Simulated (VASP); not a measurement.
# SbAs (R3m) in VASP: a series of runs

The runs below take SbAs through single point, with PBEsol.

Everything below comes from runs of VASP 6.6.1. Logs are shortened: lines on timing, memory, paths and dates and some standing lists are left out, and cuts for length are marked.

**1. The cell of the first run**

Symmetry: R3m, No. 160, trigonal system. The conventional cell has a = 4.024 Å, b = 4.024 Å, c = 11.037 Å, α = 90.00°, β = 90.00°, γ = 120.00°. Within 3.6 Å of Sb (site symmetry 3m) lie 6 As at 2.70 to 3.27 Å. As (site symmetry 3m) has 6 Sb at 2.70 to 3.27 Å within 3.6 Å.

**2. Single point, PBEsol**

INCAR reads:

```
SYSTEM = SbAs
PREC = Accurate ; ENCUT = 500
EDIFF = 1E-6 ; ISMEAR = -1
SIGMA = 0.05 ; LREAL = .FALSE.
LASPH = .TRUE. ; NELM = 120
ALGO = Normal ; ISIF = 2
LWAVE = .FALSE. ; LCHARG = .FALSE.
GGA = PS ; NBANDS = 12
GGA_COMPAT = .FALSE.
```

KPOINTS reads:

```
Automatic mesh
0
G
  10 10 10
  0 0 0
```

POSCAR reads:

```
SbAs
1.0
    2.0121802521      1.1617328103      3.6790503766
   -2.0121802521      1.1617328103      3.6790503766
    0.0000000000     -2.3234656204      3.6790503766
Sb As
1 1
Direct
    0.7709015900      0.7709015900      0.7709015900
    0.2291004100      0.2291004100      0.2291004100
```

Potentials or basis: VASP PAW PBE potentials, release 64 (Sb, As).

Run with:

```
> cat potpaw_PBE.64/Sb/POTCAR potpaw_PBE.64/As/POTCAR > POTCAR
> mpirun -np 1 vasp_std > vasp.out
```

OUTCAR:

```text
SYSTEM = SbAs
   PREC = Accurate
   ENCUT = 500
   EDIFF = 1E-6
   ISMEAR = -1
   LREAL = .FALSE.
   LASPH = .TRUE.
   NELM = 120
   ISIF = 2
   GGA = PS

 ion  position               nearest neighbor table
   1  0.771  0.771  0.771-   2 2.70   2 2.70   2 2.70   2 3.27   2 3.27   2 3.27
   2  0.229  0.229  0.229-   1 2.70   1 2.70   1 2.70   1 3.27   1 3.27   1 3.27

  LATTYP: Found a trigonal (rhomboedric) cell.
 ALAT       =     4.3513106259
 COS(alpha) =     0.5723154261

  Lattice vectors:

 A1 = (   2.0121802521,   1.1617328103,   3.6790503766)
 A2 = (  -2.0121802521,   1.1617328103,   3.6790503766)
 A3 = (   0.0000000000,  -2.3234656204,   3.6790503766)

Analysis of symmetry for initial positions (statically):
=====================================================================
 Subroutine PRICEL returns:
 Original cell was already a primitive cell.

 Routine SETGRP: Setting up the symmetry group for a
 trigonal (rhombohedral) supercell.

 Subroutine GETGRP returns: Found  6 space group operations
 (whereof  6 operations were pure point group operations)
 out of a pool of 12 trial point group operations.

The static configuration has the point symmetry C_3v.

Analysis of symmetry for dynamics (positions and initial velocities):
=====================================================================
 Subroutine PRICEL returns:
 Original cell was already a primitive cell.

 Routine SETGRP: Setting up the symmetry group for a
 trigonal (rhombohedral) supercell.

 Subroutine GETGRP returns: Found  6 space group operations
 (whereof  6 operations were pure point group operations)
 out of a pool of 12 trial point group operations.

The dynamic configuration has the point symmetry C_3v.

 Subroutine INISYM returns: Found  6 space group operations
 (whereof  6 operations are pure point group operations),
 and found     1 'primitive' translations

----------------------------------------------------------------------------------------

                                     Primitive cell

  volume of cell :      51.6012

  direct lattice vectors                    reciprocal lattice vectors
     2.012180252  1.161732810  3.679050377     0.248486685  0.143463854  0.090603090
    -2.012180252  1.161732810  3.679050377    -0.248486685  0.143463854  0.090603090
     0.000000000 -2.323465620  3.679050377     0.000000000 -0.286927709  0.090603090

  length of vectors
     4.351310626  4.351310626  4.351310626     0.300892722  0.300892722  0.300892722

  position of ions in fractional coordinates (direct lattice)
     0.770901590  0.770901590  0.770901590
     0.229100410  0.229100410  0.229100410

  ion indices of the primitive-cell ions
   primitive index   ion index
                 1           1
                 2           2

----------------------------------------------------------------------------------------

 KPOINTS: Automatic mesh

Automatic generation of k-mesh.
 Grid dimensions read from file:
 generate k-points for:   10   10   10

 Generating k-lattice:

  Cartesian coordinates                     Fractional coordinates (reciprocal lattice)
     0.024848668  0.014346385  0.009060309     0.100000000  0.000000000  0.000000000
    -0.024848668  0.014346385  0.009060309     0.000000000  0.100000000  0.000000000
     0.000000000 -0.028692771  0.009060309     0.000000000  0.000000000  0.100000000

  Length of vectors
     0.030089272  0.030089272  0.030089272

  Shift w.r.t. Gamma in fractional coordinates (k-lattice)
     0.000000000  0.000000000  0.000000000

 Subroutine IBZKPT returns following result:
 ===========================================

 Found    116 irreducible k-points:

 Following reciprocal coordinates:
            Coordinates               Weight
  0.000000  0.000000  0.000000      1.000000
  0.100000 -0.000000  0.000000      6.000000
  0.200000 -0.000000  0.000000      6.000000
  0.300000  0.000000  0.000000      6.000000
  0.400000 -0.000000  0.000000      6.000000
  0.500000  0.000000  0.000000      3.000000
[... 16 lines left out ...]
  0.300000  0.300000  0.000000      6.000000
  0.400000  0.300000  0.000000     12.000000
 [... further k-points ...]
   k-points           NKPTS =    116   k-points in BZ     NKDIM =    116   number of bands    NBANDS=     12
   number of dos      NEDOS =    301   number of ions     NIONS =      2
   total plane-waves  NPLWV =  32768
   dimension x,y,z NGX =    32 NGY =   32 NGZ =   32
   dimension x,y,z NGXF=    64 NGYF=   64 NGZF=   64
   ions per type =               1   1
   NGX,Y,Z   is equivalent  to a cutoff of  12.23, 12.23, 12.23 a.u.
   NGXF,Y,Z  is equivalent  to a cutoff of  24.45, 24.45, 24.45 a.u.
 SYSTEM =  SbAs
   PREC   = accura    normal or accurate (medium, high low for compatibility)
   ISTART =      0    job   : 0-new  1-cont  2-samecut
   ICHARG =      2    charge: 1-file 2-atom 10-const
   ISPIN  =      1    spin polarized calculation?
   LNONCOLLINEAR =      F non collinear calculations
   LSORBIT =      F    spin-orbit coupling
   LASPH  =      T    aspherical Exc in radial PAW
   ENCUT  =  500.0 eV  36.75 Ry    6.06 a.u.   7.93  7.93  7.93*2*pi/ulx,y,z
   NELM   =    120;   NELMIN=  2; NELMDL= -5     # of ELM steps
   EDIFF  = 0.1E-05   stopping-criterion for ELM
   LREAL  =      F    real-space projection
   EDIFFG = 0.1E-04   stopping-criterion for IOM
   NSW    =      0    number of steps for IOM
   IBRION =     -1    ionic relax: 0-MD 1-quasi-New 2-CG
   NFREE  =      0    steps in history (QN), initial steepest desc. (CG)
   ISIF   =      2    stress and relaxation
   ISYM   =      2    0-nonsym 1-usesym 2-fastsym
   POTIM  = 0.5000    time-step for ionic-motion
   TEBEG  =    0.0;   TEEND  =   0.0 temperature during run
   PSTRESS=    0.0 pullay stress
   NELECT =      10.0000    total number of electrons
   NUPDOWN=      -1.0000    fix difference up-down
   EMIN   =  10.00;   EMAX   =-10.00  energy-range for DOS
   EFERMI =   0.00;   METHOD = LEGACY
   ISMEAR =    -1;   SIGMA  =   0.05  broadening in eV -4-tet -1-fermi 0-gaus
   EFERMI_NEDOS =   21; number of points for ismear=-14 and -15
   IALGO  =     38    algorithm
   IMIX   =      4    mixing-type and parameters
     AMIX     =   0.40;   BMIX     =  1.00
     AMIX_MAG =   1.60;   BMIX_MAG =  1.00
  volume/ion in A,a.u.               =      25.80       174.11
  Fermi-wavevector in a.u.,A,eV,Ry     =   0.947374  1.790277 12.211467  0.897517
  Thomas-Fermi vector in A             =   2.075461
   LORBIT       =      0    0 simple, 1 ext, 2 COOP (PROOUT), +10 PAW based schemes
   GGA     = PS    functional components
   LHFCALC =     F    Hartree Fock is set to
   AEXX    =    0.0000 exact exchange contribution
   IVDW    =     0    specifies the selected vdW correction
   LEPSILON=     F    determine dielectric tensor
   LRPA    =     F    only Hartree local field effects (RPA)
 non-spin polarized calculation
  energy-cutoff  :      500.00
  volume of cell :       51.60
 maximum number of plane-waves:      1333
   NGX = 15   NGY = 15   NGZ = 15

 number of electron      10.0000000 magnetization

 Free energy of the ion-electron system (eV)
  ---------------------------------------------------
  ext. energy  EPLUGINS =         0.00000000
  ---------------------------------------------------
  free energy    TOTEN  =        -9.66985665 eV

  energy without entropy =       -9.66778544  energy(sigma->0) =       -9.66882105

 E-fermi :   6.4303     XC(G=0):  -9.8608

 val. band max:        6.4201203678   @ k =   0.4000   0.3000   0.3000
 cond. band min:       6.4342649773   @ k =   0.4000   0.2000   0.2000
 fundamental gap:      0.0141446095
 Fermi energy:         6.4302923676

 k-point     1 :       0.0000    0.0000    0.0000
  band No.  band energies     occupation
      1      -7.4592      2.00000
      2       1.0205      2.00000
      3       4.0502      2.00000
      4       4.5261      2.00000
      5       4.5261      2.00000
      6       8.2357      0.00000
      7       9.2848      0.00000
      8       9.2848      0.00000
      9      12.3762      0.00000
     10      12.3762      0.00000
     11      12.6285      0.00000
     12      13.8274      0.00000

 k-point     2 :       0.1000   -0.0000    0.0000
  band No.  band energies     occupation
      1      -7.3404      2.00000
      2       0.5800      2.00000
      3       4.0971      2.00000
      4       4.4594      2.00000
      5       4.5584      2.00000
      6       8.3497      0.00000
      7       8.9778      0.00000
      8       9.1113      0.00000
      9      11.6855      0.00000
     10      12.1977      0.00000
     11      12.3205      0.00000
     12      14.7013      0.00000

 k-point     3 :       0.2000   -0.0000    0.0000
  band No.  band energies     occupation
      1      -6.9882      2.00000
      2      -0.4669      2.00000
      3       4.0089      2.00000
      4       4.3030      2.00000
      5       4.8523      2.00000
      6       7.9941      0.00000
      7       8.4553      0.00000
      8       8.6140      0.00000
      9      11.4912      0.00000
     10      12.0812      0.00000
     11      12.7720      0.00000
     12      16.4066      0.00000
[... 286 lines left out ...]
 k-point    23 :       0.3000    0.3000    0.0000
  band No.  band energies     occupation
      1      -6.2237      2.00000
      2      -1.2731      2.00000
      3       2.1555      2.00000
      4       3.1144      2.00000
      5       3.7058      2.00000
      6       8.2575      0.00000
      7       9.6576      0.00000
      8      10.6932      0.00000
      9      11.7108      0.00000
     10      14.6639      0.00000
     11      14.8190      0.00000
     12      16.3517      0.00000

 k-point    24 :       0.4000    0.3000    0.0000
  band No.  band energies     occupation
      1      -5.7675      2.00000
      2      -1.8183      2.00000
      3       1.6770      2.00000
      4       2.7921      2.00000
      5       3.3462      2.00000
      6       8.4941      0.00000
      7      10.3308      0.00000
      8      10.8606      0.00000
      9      11.4723      0.00000
     10      15.8002      0.00000
     11      15.8938      0.00000
     12      16.8049      0.00000

 [... further k-points ...]

------------------------ aborting loop because EDIFF is reached ----------------------------------------

  FORCE on cell =-STRESS in cart. coord.  units (eV):
  Direction    XX          YY          ZZ          XY          YZ          ZX
  --------------------------------------------------------------------------------------
  -------------------------------------------------------------------------------------
  Total        0.3018655      0.3018655     -0.1547520     -0.0000000     -0.0000000      0.0000000
  in kB        9.3726822      9.3726822     -4.8049262     -0.0000000     -0.0000000      0.0000000
  external PRESSURE =       4.6468128 kB  Pullay stress =       0.0000000 kB

 VOLUME and BASIS-vectors are now :
 -----------------------------------------------------------------------------
  energy-cutoff  :      500.00
  volume of cell :       51.60
      direct lattice vectors                 reciprocal lattice vectors
     2.012180252  1.161732810  3.679050377     0.248486685  0.143463854  0.090603090
    -2.012180252  1.161732810  3.679050377    -0.248486685  0.143463854  0.090603090
     0.000000000 -2.323465620  3.679050377     0.000000000 -0.286927709  0.090603090

 POSITION                                       TOTAL-FORCE (eV/Angst)
 -----------------------------------------------------------------------------------
      0.00000      0.00000      8.50856         0.000000     -0.000000     -0.369495
      0.00000      0.00000      2.52862         0.000000      0.000000      0.369495
 -----------------------------------------------------------------------------------
    total drift:                                0.000000     -0.000000     -0.000149

  FREE ENERGIE OF THE ION-ELECTRON SYSTEM (eV)
  ---------------------------------------------------
  free  energy   TOTEN  =        -9.6698566500 eV

  energy  without entropy=       -9.6677854448  energy(sigma->0) =       -9.66882105
```

It took 49 s on 1 thread of Intel Xeon 8481C, shared host; peak memory 0.22 GiB.

Results:

* Free energy: -9.6699 eV
* Pressure: 0.5 GPa
* Largest force: 0.369 eV/Å
* Band gap on the k mesh: zero (bands 5 and 6 overlap by 0.20 eV)

Forces in eV/Å, atoms in the order of the input:
```
Sb   0.000  0.000 -0.369
As   0.000  0.000  0.369
```

Caveat: semilocal functionals underestimate gaps, and a narrow one can read as zero; the PAW data sets were made with another functional, which shifts forces and pressure a little; spin-orbit coupling is left out, which moves the levels of the heavy elements.

**3. Single point, PBEsol**

This run uses another cell than the first one, of 27.40 Å³/atom.

INCAR reads:

```
  PREC = Accurate
  ENCUT = 500
  EDIFF = 1E-6
  ISMEAR = -1
  SIGMA = 0.05
  LREAL = False
  LASPH = True
  NELM = 120
  ALGO = Normal
  ISIF = 2
  LWAVE = False
  LCHARG = True
  GGA = PS
  LELF = True
  LVHAR = True
  NBANDS = 12
  GGA_COMPAT = False
```

KPOINTS reads:

```
Automatic mesh
0
Gamma
  10 10 10
```

POSCAR reads:

```
SbAs
1.0
    2.0528413133      1.1852084849      3.7533946567
   -2.0528413133      1.1852084849      3.7533946567
    0.0000000000     -2.3704169696      3.7533946567
Sb As
1 1
Direct
    0.7709015900      0.7709015900      0.7709015900
    0.2291004100      0.2291004100      0.2291004100
```

Potentials or basis: VASP PAW PBE potentials, release 64 (Sb, As).

Run with:

```
> cat potpaw_PBE.64/Sb/POTCAR potpaw_PBE.64/As/POTCAR > POTCAR
> mpirun -np 1 vasp_std > vasp.out
```

Wall time 49 s (1 thread of Intel Xeon 8481C, shared host); peak memory 0.23 GiB.

Results (log left out):

| Item | Value |
| --- | --- |
| Free energy | -9.6412 eV |
| Pressure | -3.1 GPa |
| Largest force | 0.011 eV/Å |
| Band gap on the k mesh | zero (bands 5 and 6 overlap by 0.23 eV) |

Forces in eV/Å, atoms in the order of the input:
```
Sb   0.000  0.000  0.011
As   0.000  0.000 -0.011
```

Stress tensor (GPa, compression positive):
```
-3.04  0.00  0.00
 0.00 -3.04  0.00
 0.00  0.00 -3.37
```

Levels at points of the mesh, in eV from the Fermi level:
```tsv
k point	band 1	band 2	band 3	band 4	band 5	band 6	band 7	band 8	band 9	band 10
(0.00, 0.00, 0.00)	-13.37	-5.66	-2.17	-1.75	-1.75	1.82	2.77	2.77	6.00	6.00
(0.50, 0.00, 0.00)	-11.29	-9.73	-2.27	-2.24	-0.49	-0.21	0.45	1.11	7.67	8.34
(0.50, 0.50, 0.00)	-11.20	-8.53	-5.30	-3.67	-3.55	1.61	4.84	5.76	6.40	9.42
(0.50, 0.50, 0.50)	-12.21	-9.06	-1.43	-1.43	-0.73	0.70	0.70	1.43	7.03	9.29
```

Caveat: the cell stands under tension; semilocal functionals underestimate gaps, and a narrow one can read as zero; the PAW data sets were made with another functional, which shifts forces and pressure a little; spin-orbit coupling is left out, which moves the levels of the heavy elements.

**4. Single point, PBEsol**

This run uses another cell than the first one, of 28.19 Å³/atom.

INCAR reads:

```
SYSTEM = SbAs
PREC = Accurate
ENCUT = 500
EDIFF = 1E-6
ISMEAR = -1
SIGMA = 0.05
LREAL = .False.
LASPH = .True.
NELM = 120
ALGO = Normal
ISIF = 2
LWAVE = .False.
LCHARG = .False.
GGA = PS
NBANDS = 12
GGA_COMPAT = .False.
```

KPOINTS reads:

```
regular mesh
0
Gamma
  10 10 10
  0 0 0
```

POSCAR reads:

```
SbAs
1.0
    2.0725813830      1.1966054194      3.7894872040
   -2.0725813830      1.1966054194      3.7894872040
    0.0000000000     -2.3932108388      3.7894872040
Sb As
1 1
Direct
    0.7709015900      0.7709015900      0.7709015900
    0.2291004100      0.2291004100      0.2291004100
```

Run with:

```
> cat potpaw_PBE.64/Sb/POTCAR potpaw_PBE.64/As/POTCAR > POTCAR
> mpirun -np 1 vasp_std > vasp.out
```

It took 47 s on 1 thread of Intel Xeon (Emerald Rapids), shared host; peak memory 0.25 GiB.

Results (log left out):

```
Free energy            : -9.6026 eV
Pressure               : -4.6 GPa
Largest force          : 0.172 eV/Å
Band gap on the k mesh : zero (bands 5 and 6 overlap by 0.24 eV)
```

Forces in eV/Å, atoms in the order of the input:
```
Sb   0.000  0.000  0.172
As   0.000  0.000 -0.172
```

Stress tensor (GPa, compression positive):
```
-4.60  0.00  0.00
 0.00 -4.60  0.00
 0.00  0.00 -4.47
```

Levels at points of the mesh, in eV from the Fermi level:
```
           k point  band 1  band 2  band 3  band 4  band 5  band 6  band 7  band 8  band 9  band 10
(0.00, 0.00, 0.00)  -13.13   -5.77   -2.07   -1.68   -1.68    1.82    2.73    2.73    6.03     6.03
(0.50, 0.00, 0.00)  -11.14   -9.59   -2.19   -2.15   -0.46   -0.21    0.49    1.13    7.64     8.31
(0.50, 0.50, 0.00)  -11.06   -8.47   -5.13   -3.52   -3.41    1.71    4.70    5.65    6.20     9.37
(0.50, 0.50, 0.50)  -12.03   -8.93   -1.37   -1.37   -0.75    0.73    0.73    1.36    7.01     9.25
```

Caveat: the cell stands under tension; semilocal functionals underestimate gaps, and a narrow one can read as zero; the PAW data sets were made with another functional, which shifts forces and pressure a little; spin-orbit coupling is left out, which moves the levels of the heavy elements.

**5. The runs side by side**

```csv
cell,gap on the mesh (eV),pressure (GPa),largest force (eV/Å)
"a = 4.351 Å, angles 55.1°, 2 atoms",none,0.5,0.37
"a = 4.439 Å, angles 55.1°, 2 atoms",none,-3.1,0.01
"a = 4.482 Å, angles 55.1°, 2 atoms",none,-4.6,0.17
```

Alike in all rows: task single point; level PBEsol; potentials or basis VASP PAW PBE potentials, release 64 (Sb, As); no spin polarisation; k mesh 10 × 10 × 10; cutoff (eV) 500; smearing fermi-dirac 0.05 eV.

Caveats: semilocal functionals underestimate gaps, and a narrow one can read as zero; the PAW data sets were made with another functional, which shifts forces and pressure a little; spin-orbit coupling is left out, which moves the levels of the heavy elements; the cell stands under tension (at least some runs).

Total energies depend on the potentials used, so only differences within one code and one set of settings carry meaning.

The gap in the log of VASP goes by the Fermi energy; the results here count the filled bands.